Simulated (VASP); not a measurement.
# PtS2 (P-3m1) in VASP: further runs, part 2 of 2

VASP 6.6.1. Earlier steps stand in the parts before.

**4. Optics panel, PBE**

Contents of POSCAR:

```
PtS2
1.0
    3.5432000000      0.0000000000      0.0000000000
   -1.7716000000      3.0685012107      0.0000000000
    0.0000000000      0.0000000000      5.0388000000
Pt S
1 2
Direct
    0.0000000000      0.0000000000      0.0000000000
    0.6666666667      0.3333333333      0.7730000000
    0.3333333333      0.6666666667      0.2270000000
```

Contents of INCAR.step1:

```
SYSTEM = PtS2
EDIFF = 1E-8
ENCUT = 300
ISMEAR = 0
KPAR = 4
LASPH = .TRUE.
LCHARG = .FALSE.
LEPSILON = .TRUE.
LWAVE = .FALSE.
PREC = Accurate
SIGMA = 0.02
```

Contents of INCAR.step2:

```
SYSTEM = PtS2
EDIFF = 1E-8
ENCUT = 300
ISMEAR = 0
KPAR = 4
LASPH = .TRUE.
LCHARG = .FALSE.
LWAVE = .TRUE.
NBANDS = 51
PREC = Accurate
SIGMA = 0.02
```

Contents of INCAR.step3:

```
SYSTEM = PtS2
ALGO = None
CSHIFT = 0.1
EDIFF = 1E-7
ENCUT = 300
ISMEAR = 0
ISTART = 1
KPAR = 4
LASPH = .TRUE.
LCHARG = .FALSE.
LOPTICS = .TRUE.
LWAVE = .FALSE.
NBANDS = 51
NEDOS = 2000
NELM = 1
PREC = Accurate
SIGMA = 0.02
```

Contents of INCAR.step4:

```
SYSTEM = PtS2
ALGO = None
CSHIFT = 0.1
EDIFF = 1E-7
ENCUT = 300
ISMEAR = 0
ISTART = 1
KPAR = 4
LASPH = .TRUE.
LCHARG = .FALSE.
LNABLA = .TRUE.
LOPTICS = .TRUE.
LWAVE = .FALSE.
NBANDS = 51
NEDOS = 2000
NELM = 1
PREC = Accurate
SIGMA = 0.02
```

Contents of INCAR.step5:

```
SYSTEM = PtS2
ALGO = None
CSHIFT = 0.1
EDIFF = 1E-7
ENCUT = 300
IPEAD = 2
ISMEAR = 0
ISTART = 1
KPAR = 4
LASPH = .TRUE.
LCHARG = .FALSE.
LOPTICS = .TRUE.
LPEAD = .TRUE.
LWAVE = .FALSE.
NBANDS = 51
NEDOS = 2000
NELM = 1
PREC = Accurate
SIGMA = 0.02
```

Contents of INCAR.step6:

```
SYSTEM = PtS2
ALGO = None
CSHIFT = 0.1
EDIFF = 1E-7
ENCUT = 300
IPEAD = 1
ISMEAR = 0
ISTART = 1
KPAR = 4
LASPH = .TRUE.
LCHARG = .FALSE.
LOPTICS = .TRUE.
LPEAD = .TRUE.
LWAVE = .FALSE.
NBANDS = 51
NEDOS = 2000
NELM = 1
PREC = Accurate
SIGMA = 0.02
```

Contents of INCAR.step7:

```
SYSTEM = PtS2
ALGO = None
CSHIFT = 0.1
EDIFF = 1E-7
ENCUT = 300
IPEAD = 4
ISMEAR = 0
ISTART = 1
KPAR = 4
LASPH = .TRUE.
LCHARG = .FALSE.
LOPTICS = .TRUE.
LPEAD = .TRUE.
LWAVE = .FALSE.
NBANDS = 51
NEDOS = 2000
NELM = 1
PREC = Accurate
SIGMA = 0.02
```

Contents of INCAR.step8:

```
SYSTEM = PtS2
ALGO = None
CSHIFT = 0.2
EDIFF = 1E-7
ENCUT = 300
ISMEAR = 0
ISTART = 1
KPAR = 4
LASPH = .TRUE.
LCHARG = .FALSE.
LOPTICS = .TRUE.
LWAVE = .FALSE.
NBANDS = 51
NEDOS = 2000
NELM = 1
PREC = Accurate
SIGMA = 0.02
```

Contents of INCAR.step9:

```
SYSTEM = PtS2
ALGO = None
CSHIFT = 0.03
EDIFF = 1E-7
ENCUT = 300
ISMEAR = 0
ISTART = 1
KPAR = 4
LASPH = .TRUE.
LCHARG = .FALSE.
LOPTICS = .TRUE.
LWAVE = .FALSE.
NBANDS = 51
NEDOS = 2000
NELM = 1
PREC = Accurate
SIGMA = 0.02
```

Contents of INCAR.step10:

```
SYSTEM = PtS2
ALGO = None
CSHIFT = 0.01
EDIFF = 1E-7
ENCUT = 300
ISMEAR = 0
ISTART = 1
KPAR = 4
LASPH = .TRUE.
LCHARG = .FALSE.
LOPTICS = .TRUE.
LWAVE = .FALSE.
NBANDS = 51
NEDOS = 2000
NELM = 1
PREC = Accurate
SIGMA = 0.02
```

Contents of INCAR.step11:

```
SYSTEM = PtS2
ALGO = None
CSHIFT = 0.1
EDIFF = 1E-7
ENCUT = 300
ISMEAR = -5
ISTART = 1
KPAR = 4
LASPH = .TRUE.
LCHARG = .FALSE.
LOPTICS = .TRUE.
LWAVE = .FALSE.
NBANDS = 51
NEDOS = 2000
NELM = 1
PREC = Accurate
SIGMA = 0.02
```

Contents of INCAR.step12:

```
SYSTEM = PtS2
ALGO = None
CSHIFT = 0.1
EDIFF = 1E-7
ENCUT = 300
ISMEAR = 0
ISTART = 1
KPAR = 4
LASPH = .TRUE.
LCHARG = .FALSE.
LOPTICS = .TRUE.
LWAVE = .FALSE.
NBANDS = 51
NEDOS = 2000
NELM = 1
PREC = Accurate
SIGMA = 0.2
```

Contents of INCAR.step13:

```
SYSTEM = PtS2
ALGO = None
CSHIFT = 0.1
EDIFF = 1E-7
ENCUT = 300
ISMEAR = 0
ISTART = 1
KPAR = 4
LASPH = .TRUE.
LCHARG = .FALSE.
LOPTICS = .TRUE.
LWAVE = .FALSE.
NBANDS = 51
NEDOS = 2000
NELM = 1
OMEGAMAX = 12
PREC = Accurate
SIGMA = 0.02
```

Contents of INCAR.step14:

```
SYSTEM = PtS2
ALGO = None
CSHIFT = 0.1
EDIFF = 1E-7
ENCUT = 300
ISMEAR = 0
ISTART = 1
KPAR = 4
LASPH = .TRUE.
LCHARG = .FALSE.
LOPTICS = .TRUE.
LWAVE = .FALSE.
NBANDS = 51
NEDOS = 2000
NELM = 1
OMEGAMAX = 60
PREC = Accurate
SIGMA = 0.02
```

Contents of KPOINTS:

```
k-points
0
Gamma
  8 8 6
```

Potentials or basis: VASP PAW PBE potentials, release 64 (Pt, S).

The run is started by

```sh
cat potpaw_PBE.64/Pt/POTCAR potpaw_PBE.64/S/POTCAR > POTCAR
cp INCAR.step1 INCAR
mpirun -np 4 vasp_std > vasp.out
rm WAVECAR CHG
cp INCAR.step2 INCAR
mpirun -np 4 vasp_std > vasp.out
cp INCAR.step3 INCAR
mpirun -np 4 vasp_std > vasp.out
cp INCAR.step4 INCAR
mpirun -np 4 vasp_std > vasp.out
cp INCAR.step5 INCAR
mpirun -np 4 vasp_std > vasp.out
cp INCAR.step6 INCAR
mpirun -np 4 vasp_std > vasp.out
cp INCAR.step7 INCAR
mpirun -np 4 vasp_std > vasp.out
cp INCAR.step8 INCAR
mpirun -np 4 vasp_std > vasp.out
cp INCAR.step9 INCAR
mpirun -np 4 vasp_std > vasp.out
cp INCAR.step10 INCAR
mpirun -np 4 vasp_std > vasp.out
cp INCAR.step11 INCAR
mpirun -np 4 vasp_std > vasp.out
cp INCAR.step12 INCAR
mpirun -np 4 vasp_std > vasp.out
cp INCAR.step13 INCAR
mpirun -np 4 vasp_std > vasp.out
cp INCAR.step14 INCAR
mpirun -np 4 vasp_std > vasp.out
```

OUTCAR:

```text
SYSTEM = PtS2

   CSHIFT = 0.1
   EDIFF = 1E-7
   ENCUT = 300
   ISMEAR = 0
   ISTART = 1
   LASPH = .TRUE.
   NELM = 1

   OMEGAMAX = 60
   PREC = Accurate

 ion  position               nearest neighbor table
   1  0.000  0.000  0.000-   2 2.34   3 2.34   2 2.34   3 2.34   2 2.34   3 2.34
   2  0.667  0.333  0.773-   1 2.34   1 2.34   1 2.34
   3  0.333  0.667  0.227-   1 2.34   1 2.34   1 2.34

  LATTYP: Found a hexagonal cell.
 ALAT       =     3.5432000000
 C/A-ratio  =     1.4221043125

  Lattice vectors:

 A1 = (   3.5432000000,   0.0000000000,   0.0000000000)
 A2 = (  -1.7716000000,   3.0685012107,   0.0000000000)
 A3 = (   0.0000000000,   0.0000000000,   5.0388000000)

Analysis of symmetry for initial positions (statically):
=====================================================================
 Subroutine PRICEL returns:
 Original cell was already a primitive cell.

 Routine SETGRP: Setting up the symmetry group for a
 hexagonal supercell.

 Subroutine GETGRP returns: Found 12 space group operations
 (whereof 12 operations were pure point group operations)
[... 829 lines left out ...]
      0.00000      0.00000      0.00000        -0.000000      0.000000      0.000000
      1.77160      1.02283      3.89499         0.000000     -0.000000     -1.214001
     -0.00000      2.04567      1.14381        -0.000000     -0.000000      1.214001
 -----------------------------------------------------------------------------------
    total drift:                                0.000000     -0.000000      0.000000

  FREE ENERGIE OF THE ION-ELECTRON SYSTEM (eV)
  ---------------------------------------------------
  free  energy   TOTEN  =       -15.2704710820 eV

  energy  without entropy=      -15.2704710820  energy(sigma->0) =      -15.27047108

 electrical conductivity sigma (Mega S m-1) (frequency dependency in vasprun.xml)
  --------------------------------------------------------------------------------------
       0.000      -0.000       0.000
       0.000       0.000       0.000
       0.000       0.000       0.000

  frequency dependent IMAGINARY DIELECTRIC FUNCTION (independent particle, no local field effects) density-density
     E(ev)      X         Y         Z        XY        YZ        ZX
  --------------------------------------------------------------------------------------------------------------
     0.00000     0.00000     0.00000     0.00000     0.00000     0.00000     0.00000
     0.60030     0.47893     0.47893     0.41364     0.00000    -0.00000     0.00000
     1.20060     3.95654     3.95654     7.69953     0.00000    -0.00000     0.00000
     1.80090    20.25260    20.25260     8.94845     0.00000     0.00000     0.00000
     2.40120    25.25974    25.25974     6.03077     0.00000     0.00000    -0.00000
     3.00150    21.60217    21.60217     7.28545    -0.00000    -0.00000    -0.00000
[... 92 lines left out ...]
    58.82941     0.00081     0.00081     0.00082     0.00000    -0.00000     0.00000
    59.42971     0.00077     0.00077     0.00078     0.00000    -0.00000     0.00000

  frequency dependent      REAL DIELECTRIC FUNCTION (independent particle, no local field effects) density-density
     E(ev)        X           Y           Z          XY          YZ          ZX
  --------------------------------------------------------------------------------------------------------------
     0.00000    19.33321    19.33321    12.15498     0.00000    -0.00000     0.00000
     0.60030    20.58174    20.58174    13.13699     0.00000    -0.00000     0.00000
     1.20060    25.39999    25.39999    12.77775     0.00000    -0.00000     0.00000
     1.80090    25.49095    25.49095     9.41857     0.00000    -0.00000    -0.00000
     2.40120    15.53784    15.53784     8.44985     0.00000    -0.00000     0.00000
     3.00150     3.01931     3.01931     7.83238    -0.00000     0.00000     0.00000
[... 92 lines left out ...]
    58.82941     0.80588     0.80588     0.80390    -0.00000    -0.00000    -0.00000
    59.42971     0.81061     0.81061     0.80870    -0.00000    -0.00000    -0.00000

  frequency dependent IMAGINARY DIELECTRIC FUNCTION (independent particle, no local field effects) current-current
     E(ev)      X         Y         Z        XY        YZ        ZX
  --------------------------------------------------------------------------------------------------------------
     0.00000   122.01820   122.01820    74.22575     0.00000     0.00000     0.00000
     0.60030     6.99191     6.99191     4.44813     0.00000     0.00000     0.00000
     1.20060     7.99553     7.99553     9.59628     0.00000    -0.00000    -0.00000
     1.80090    22.92080    22.92080     9.85416     0.00000     0.00000     0.00000
     2.40120    26.44664    26.44664     6.64588     0.00000     0.00000     0.00000
     3.00150    21.71060    21.71060     7.73263     0.00000     0.00000     0.00000
[... 92 lines left out ...]
    58.82941     0.00015     0.00015     0.00015     0.00000    -0.00000    -0.00000
    59.42971     0.00013     0.00013     0.00014     0.00000    -0.00000    -0.00000

  frequency dependent      REAL DIELECTRIC FUNCTION (independent particle, no local field effects) current-current
     E(ev)        X           Y           Z          XY          YZ          ZX
  --------------------------------------------------------------------------------------------------------------
     0.00000    19.18414    19.18414    12.04513     0.00000     0.00000     0.00000
     0.60030    20.39281    20.39281    12.97655     0.00000     0.00000     0.00000
     1.20060    24.70458    24.70458    11.47539     0.00000     0.00000     0.00000
     1.80090    23.21121    23.21121     8.42881    -0.00000     0.00000    -0.00000
     2.40120    13.42746    13.42746     7.95239     0.00000     0.00000     0.00000
     3.00150     1.59165     1.59165     7.35220    -0.00000    -0.00000    -0.00000
[... 92 lines left out ...]
    58.82941     0.80593     0.80593     0.80393    -0.00000    -0.00000    -0.00000
    59.42971     0.81066     0.81066     0.80873    -0.00000    -0.00000    -0.00000
```

Run time: 98 s. Hardware: 4 MPI ranks of Intel Xeon Platinum 8559C (Emerald Rapids), shared host; peak memory 0.24 GiB.

What came out:

```
Band gap on the k mesh : 0.92 eV, indirect (least direct gap 1.15 eV)
```

Caveat: spin-orbit coupling is left out, which moves the levels of the heavy elements.

**5. Overview**

```tsv
task	level	spin	k mesh	valence sp	range from	gap on the mesh (eV)
optics ip	AM05	off	6 × 6 × 4	22	the density of valence electrons	0.95
optics ip	PBE	non-collinear, SOC	6 × 6 × 4	22	the density of valence electrons	1.00
optics panel	PBE	off	8 × 8 × 6	-	-	0.92
```

Alike in all rows: potentials or basis VASP PAW PBE potentials, release 64 (Pt, S); cell as given; cutoff (eV) 300; smearing gaussian 0.02 eV.

Caveats: spin-orbit coupling is left out, which moves the levels of the heavy elements (some runs).

Absolute energies hang on the potentials; compare differences alone.
